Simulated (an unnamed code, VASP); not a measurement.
# AlN in two plane-wave programs, part 2 of 2

One calculation is typed for both programs; each brings its own data sets. How far apart do they land? The cell is taken from a series of runs on this material, whose earlier steps may have relaxed, scaled, displaced or heated it; both programs get it as it stands.

VASP 6.6.1 and the unnamed code.

So far: Starting point; VASP: zone-centre phonons, LDA.

## 3. The unnamed code: zone-centre phonons, LDA

Level of this step: the unnamed code beside VASP: Kohn-Sham DFT, plane waves, LDA (unnamed code).

The unnamed code runs on its PAW soft_1 files.

The same cell, functional (in two slightly different forms) and mesh now go to the unnamed code, which takes its cutoff from its data sets.

input.yaml

```yaml
crystal:
  lattice:
    - [0.0, 2.0249501513, 2.0249501513]
    - [2.0249501513, 0.0, 2.0249501513]
    - [2.0249501513, 2.0249501513, 0.0]
  atoms:
    - { symbol: Al, position: [0.5, 0.5, 0.5] }
    - { symbol: "N", position: [0.0, 0.0, 0.0] }
kpoints:
  mp_grid: { grid: [12, 12, 12] }
hamiltonian:
  xc: lda
  pseudopotentials: { kind: paw, paw: { folder: soft_1 }, xc_functional: pbe }
scf:
  occupations: { method: fixed }
output:
  eigenvalues: true
phonons:
  method: dfpt
  dielectric: true
  rigid_motions: translations
  qmesh: [4, 4, 4]
  temperatures: { t_max: 1000, t_step: 50 }
  qpath:
    path:
      - [[0.0, 0.0, 0.0], [0.5, 0.0, 0.5], [0.625, 0.25, 0.625]]
      - [[0.375, 0.375, 0.75], [0.0, 0.0, 0.0], [0.5, 0.5, 0.5], [0.5, 0.25, 0.75], [0.5, 0.0, 0.5]]
    npoints: 10
```

Run with:

```
$ dft run input.yaml --threads 4 --pin off --max-ram 10240MiB --backend cpu --events-out ev --progress --plain --runs-dir out
```

Numbers of over 12 decimals in the logs are rounded to 6 here.

Output:

```text
Engine: dft, aarch64-unknown-linux-gnu
Pseudopotentials: kind: paw
Pseudopotential: Al, paw, valence charge 3, recommended cutoff 420 eV (normal), soft_1/Al.paw
Pseudopotential: N, paw, valence charge 5, recommended cutoff 420 eV (normal), soft_1/N.paw
Functional definition: SPW92
  exchange = slater_x
  correlation = pw_c
Crystal: 2 atoms, lattice volume = 16.606 Å³
Basis set: ecut = 420 eV, 331 PW (Γ), exchange–correlation on 40×40×40 points (8 copies of the dense FFT grid, shifted against one another)
Bands: 8, of which v1, the nominal top of the filled ones, is band 4 counted from 1 (3 counted from 0)
Symmetry: 48 space group operations
k-points: 163 of 1728 (irreducible under 8 space group operations, time reversal used)
Non-local potential: Al, projectors of the file, l = 0: 2, l = 1: 2, l = 2: 1
Non-local potential: N, projectors of the file, l = 0: 2, l = 1: 2, l = 2: 1
PAW form: soft (Blöchl's): semilocal exchange-correlation on the pseudo side does not see the compensation charge
PAW frozen core: Al, regenerated for the run's functional, and the local potential with it (the file was generated under x = pbe(κ = 0.804, μ = 0.219515), c = pbe(β = 0.066725))
PAW frozen core: N, regenerated for the run's functional, and the local potential with it (the file was generated under x = pbe(κ = 0.804, μ = 0.219515), c = pbe(β = 0.066725))
PAW one-centre angular grid: Al, 110 points (default); XC on 64 Gauss nodes
PAW one-centre angular grid: N, 110 points (default); XC on 64 Gauss nodes
Initial density: superposition of atomic densities (chi_scale 0.1, normalization cell, long waves kept (reshape's long-wave potential 0.00 eV rms))
Initial wavefunctions: pseudopotential atomic-orbital guess
Functional: x = slater, c = lda
SCF iter   1: F=—  HF=-890.698342 eV  |F-HF|=—  |Δ(HF+E_count)|=         —  Δρ=1.27e-1  dr2=3.01e0  ethr=3.10e-3  ⟨swp⟩=4.0  Hψ=8201  notcnv=0  defer=242
preconditioner: auto → none  [insulator: Δε(μ)=6.389 eV  Ē_g=17.413 eV  n_scr=0 (ndim 8)  ℏωp=25.8 eV  f_vac=0.000  ε∞_Penn≈3.2]
SCF iter   2: F=—  HF=-889.779254 eV  |F-HF|=—  |Δ(HF+E_count)|=   9.19e-1  Δρ=6.36e-2  dr2=3.66e-1  ethr=3.10e-3  ⟨swp⟩=2.6  Hψ=4016  notcnv=0  defer=79
SCF iter   3: F=—  HF=-889.665613 eV  |F-HF|=—  |Δ(HF+E_count)|=   1.14e-1  Δρ=1.98e-2  dr2=3.20e-2  ethr=3.10e-3  ⟨swp⟩=2.4  Hψ=2359  notcnv=0  defer=290
SCF iter   4: F=—  HF=-889.651423 eV  |F-HF|=—  |Δ(HF+E_count)|=   1.42e-2  Δρ=6.30e-4  dr2=2.25e-5  ethr=4.00e-4  ⟨swp⟩=2.0  Hψ=1694  notcnv=0  defer=313
SCF iter   5: F=—  HF=-889.651421 eV  |F-HF|=—  |Δ(HF+E_count)|=   1.42e-6  Δρ=1.17e-4  dr2=1.06e-6  ethr=2.82e-7  ⟨swp⟩=2.0  Hψ=1949  notcnv=0  defer=118
SCF iter   6: F=—  HF=-889.651421 eV  |F-HF|=—  |Δ(HF+E_count)|=   6.21e-8  Δρ=3.54e-6  dr2=1.10e-9  ethr=1.33e-8  ⟨swp⟩=2.0  Hψ=1699  notcnv=0  defer=2
SCF iter   7: F=-889.651421 eV  HF=-889.651421 eV  |F-HF|=5.12e-12  |Δ(HF+E_count)|=  1.68e-10  Δρ=2.76e-7  dr2=8.62e-12  ethr=1.25e-12  ⟨swp⟩=6.3  Hψ=6972  notcnv=0
SCF 1 converged in 7 iterations: F = -889.651421 eV  dr2 = 8.62e-12
  greatest PAW one-centre occupation: 0.778 electrons in one spin orbital (limit 2), on the N atom at site 1 (counted from 0), in its partial waves of l = 0
NSCF: frozen V_eff on 1 k-points
DFPT response loops at Γ: preconditioner auto → none (the input reference at scf.mixing.eps_inf says where Resta's filter doesn't serve); β = 0.50; Broyden in place of MSR1
NSCF: frozen V_eff on 72 k-points
NSCF: frozen V_eff on 1872 k-points
DFPT response loops at q = (0, 0, 0.25) (fractional): mixed as the last ones told, above
NSCF: frozen V_eff on 952 k-points
DFPT response loops at q = (0, 0, -0.5) (fractional): mixed as the last ones told, above
NSCF: frozen V_eff on 1020 k-points
DFPT response loops at q = (0, 0.25, 0.25) (fractional): mixed as the last ones told, above
NSCF: frozen V_eff on 3456 k-points
DFPT response loops at q = (0, 0.25, -0.5) (fractional): mixed as the last ones told, above
NSCF: frozen V_eff on 1872 k-points
DFPT response loops at q = (0, 0.25, -0.25) (fractional): mixed as the last ones told, above
NSCF: frozen V_eff on 560 k-points
DFPT response loops at q = (0, -0.5, -0.5) (fractional): mixed as the last ones told, above
NSCF: frozen V_eff on 1020 k-points
DFPT response loops at q = (0.25, -0.5, -0.25) (fractional): mixed as the last ones told, above
SCF converged after 7 iterations
Free energy (F): -889.651421 eV
Harris-Foulkes:  -889.651421 eV  (|F-HF|=5.12e-12)
Internal energy: -889.651421 eV  (E = F + TS)
E sigma→0 (E₀):  -889.651421 eV
Fermi energy:    10.858214 eV
--- Per-component energies (eV) ---
  E_band       = 36.420175
  E_kinetic    = 159.430568
  E_local      = -156.826602  (includes V_loc(G=0)·N_el)
  E_nonlocal   = 45.241802
  E_hartree    = 61.085723
  E_xc         = -99.327593
  E_vxc        = -108.500902  (∫ρ·V_xc dr)
  E_paw        = -564.143379  (= ΣΔE_a)
  E_vpaw       = -25.097000  (= ΣTr[D̂ρ^β])
  E_aug_tail   = 0.000827  (compensation charges beyond the density's cutoff)
  E_ewald      = -335.248527
  E_core_change = 0.135761  (= ΣΔE_core)
  E_smearing   = -0.000000  (= −TS)
  E_closure    = 0.000000  (closes the sum)
  Σ components = -889.651421   (vs F -889.651421, Δ=0.00e0)
--- Band table (eV; the first three rows and the last of 163) ---
  k-point 0: bands = ["-6.4904", "10.8582", "10.8582", "10.8582", "16.5404", "22.8136", "22.8136", "22.8136"]
  k-point 1: bands = ["-6.3471", "10.1345", "10.7718", "10.7718", "16.9928", "22.1437", "23.0303", "23.0303"]
  k-point 2: bands = ["-5.9253", "8.4888", "10.5491", "10.5491", "17.6637", "21.4583", "23.3429", "23.3429"]
  k-point 162: bands = ["-2.0175", "5.1681", "5.1681", "6.9285", "18.7453", "21.4366", "21.4366", "22.9034"]
--- Phonons (Γ-DFPT): 2 representative perturbations + reference, on 163 of 1728 k-points (Σ response iterations 7) ---
  k mesh reduced under 8 symmetry operations, with k and −k counted as one. Each operation leaves every solved perturbation unchanged. A smaller set is not considered because the run solves the response to a homogeneous field
  ASR residual: 2.166e-4 → 0.000e0 eV/Å²; symmetrization residual: 8.064e-7 eV/Å²
  ASR residual per site (eV/Å²): 7.03e-6 2.17e-4
  Γ frequencies (cm⁻¹): 0.00 0.00 0.00 441.11 441.11 441.11
  ε∞ (high-frequency dielectric tensor):
        5.129463    -0.000000     0.000000
        0.000000     5.129463    -0.000000
        0.000000     0.000000     5.129463
  ε⁰ (static dielectric tensor: ions relaxed, cell fixed):
       19.787802    -0.000000     0.000000
       -0.000000    19.787802    -0.000000
       -0.000000     0.000000    19.787802
  ε⁰ − ε∞ (ionic part):
       14.658338    -0.000000    -0.000000
       -0.000000    14.658338     0.000000
       -0.000000     0.000000    14.658338
  softest optical mode at Γ: 441.11 cm⁻¹; the repairs (sum rule, projections) moved no ω² at Γ by more than (2.07 cm⁻¹)²
  Born effective charges Z* (e; rows j = field, columns β = displacement):
    site 0:
         2.97914    0.00000    0.00000
        -0.00000    2.97914   -0.00000
        -0.00000    0.00000    2.97914
    site 1:
        -2.97914   -0.00000    0.00000
         0.00000   -2.97914    0.00000
         0.00000   -0.00000   -2.97914
  Z* charge neutrality: 2.849e-6 e pre-enforcement
  k-mesh period / interband length: 34.4 Å / 1.66 Å = 20.73 at k = (0.0000, -0.5000, -0.5000), direct gap 7.218 eV — 14 or more, which is no proof of convergence
  optical modes at Γ without the LO–TO term, one row a degenerate level:
      ω (cm⁻¹)  modes    IR ((D/Å)²/amu)
        441.11      3            66.6217
  optical modes at Γ + LO–TO along q̂ = [1.0000, 0.0000, 0.0000]:
      ω (cm⁻¹)  modes    IR ((D/Å)²/amu)
        441.11      2            44.4144
        866.38      1            22.2072
  optical modes at Γ + LO–TO along q̂ = [0.0000, 1.0000, 0.0000]:
      ω (cm⁻¹)  modes    IR ((D/Å)²/amu)
        441.11      2            44.4144
        866.38      1            22.2072
  optical modes at Γ + LO–TO along q̂ = [0.0000, 0.0000, 1.0000]:
      ω (cm⁻¹)  modes    IR ((D/Å)²/amu)
        441.11      2            44.4144
        866.38      1            22.2072
--- Phonons (arbitrary-q DFPT): 8 irreducible q on the 4×4×4 mesh ---
  q = [0.0000, 0.0000, 0.0000] (star 1, of the zone-centre solve; hermiticity 2.44e-7, symmetrization 2.29e-15): -0.00 0.00 0.00 441.11 441.11 441.11
  q = [0.0000, 0.0000, 0.2500] (star 8, 2 solved perturbations on 936 of 1728 k-point pairs; hermiticity 7.33e-8, symmetrization 1.14e-9): 207.60 207.60 422.25 442.45 442.45 833.51
  q = [0.0000, 0.0000, -0.5000] (star 4, 2 solved perturbations on 476 of 1728 k-point pairs; hermiticity 1.12e-8, symmetrization 5.60e-9): 290.78 290.78 430.04 430.04 670.53 736.52
  q = [0.0000, 0.2500, 0.2500] (star 6, 4 solved perturbations in 1608 linear systems a pass and spin channel, the states on 510 of 1728 k-point pairs; hermiticity 1.06e-7, symmetrization 9.27e-15): 266.58 266.58 365.18 499.72 499.72 767.55
  q = [0.0000, 0.2500, -0.5000] (star 24, 4 solved perturbations in 5328 linear systems a pass and spin channel, the states on 1728 of 1728 k-point pairs; hermiticity 4.94e-8, symmetrization 5.40e-9): 307.86 353.58 494.43 501.16 587.21 712.50
  q = [0.0000, 0.2500, -0.2500] (star 12, 4 solved perturbations in 2892 linear systems a pass and spin channel, the states on 936 of 1728 k-point pairs; hermiticity 8.11e-8, symmetrization 1.37e-9): 271.45 363.56 452.10 490.83 586.02 742.07
  q = [0.0000, -0.5000, -0.5000] (star 3, 4 solved perturbations in 886 linear systems a pass and spin channel, the states on 280 of 1728 k-point pairs; hermiticity 8.82e-8, symmetrization 4.62e-10): 322.82 322.82 454.69 548.41 548.41 703.28
  q = [0.2500, -0.5000, -0.2500] (star 6, 4 solved perturbations in 1544 linear systems a pass and spin channel, the states on 510 of 1728 k-point pairs; hermiticity 5.01e-8, symmetrization 6.22e-9): 379.55 407.18 407.18 582.00 644.68 644.68
  sum rule: each row above includes the acoustic sum rule's correction from the zone centre's row sums; it moved no ω² by more than (2.05 cm⁻¹)²
  mesh force constants: q→R imaginary residual 1.43e-18; ASR residual 2.166e-4 → 0.000e0 eV/Å²; symmetrization residual 1.421e-14 eV/Å²
  interpolated dispersion: 63 rows × 6 modes
  density of states and harmonic sums: on the 28×28×28 q-mesh, interpolated from the force constants of a 4×4×4 supercell (with the dipole–dipole term)
  largest difference from the sums on the solved wave vectors: F 6.27e-3 eV, S 1.04e-5 and C_V 3.91e-6 eV/K
  zero-point energy: 0.177113 eV/cell   skipped modes (ω ≤ 0): 3   left out of the sums: 2.28e-5 of the cell's modes: C_V's classical limit lies that fraction below 3 k_B per atom; for a crystal, a wire or a layer, F and S can be off by more, and a phonons.interpolated_qmesh denser along its periods is the remedy for the sampling
```

It took 35 s on 4 threads of Arm Neoverse V1, shared host; peak memory 0.8 GiB.

In the SCF lines HF is the Harris–Foulkes energy and dr2 the Hartree energy of the density residual, in eV; the loop may stop once dr2 is under the threshold and the program's other checks hold. Hψ counts applications of the Hamiltonian.

## 4. Differences

Known differences besides the potentials themselves: fixed occupations in the unnamed code, narrow Gaussian smearing in VASP; VASP's run holds the zone centre alone; the cutoff is 420 eV in the unnamed code and 600 eV in VASP; VASP's log shows a relativistic correction to its local exchange, the unnamed code's none. Total energies have different zeros and are not compared.

Compared:

```csv
quantity,unnamed code,VASP,difference
ε∞ xx,5.13,5.11,+0.29 %
ε∞ yy,5.13,5.11,+0.29 %
ε∞ zz,5.13,5.11,+0.29 %
Born charge of Al1 (mean of the diagonal) (e),2.98,2.96,+0.02
Born charge of N2 (mean of the diagonal) (e),-2.98,-2.96,-0.02
optical mode 1 to 3 (cm⁻¹),441.1,447.4,-1.41 %
```

Modes are paired by rising frequency, not by their patterns, so a pair may set unlike modes beside each other; they are those without the splitting of longitudinal modes.

## 5. Results

```json
{
 "r.m.s. difference of the optical zone-centre modes, each program's sorted by frequency (zone-centre phonons, LDA)": "6.3 cm⁻¹",
 "difference in optical mode 1 to 3 (zone-centre phonons, LDA)": "-1.4 %"
}
```

What this shows: The r.m.s. difference of the optical zone-centre modes, each program's sorted by frequency is 6.3 cm⁻¹ (zone-centre phonons, LDA). Among the rows given in per cent, the largest difference of the zone-centre phonons, LDA pair is in optical mode 1 to 3, -1.4 %. Such differences can come from data sets, numerical settings and the points named under the comparisons, not from the functional's error against experiment.

[Lines on the potential files, build, host, timing and source positions are cut from VASP's logs without a mark.]

[Logs are printed without paths, hosts, clocks, repeated set-up lines and the standing remarks that a program may print on its own settings, such as how far it seeks lower states.]

[Hosts, paths, dates, database ids (printed as entryN), source tags and the programs' standing remarks are cut or masked in the printed files.]

[VASP runs that did not converge can be left out without a line of their own.]
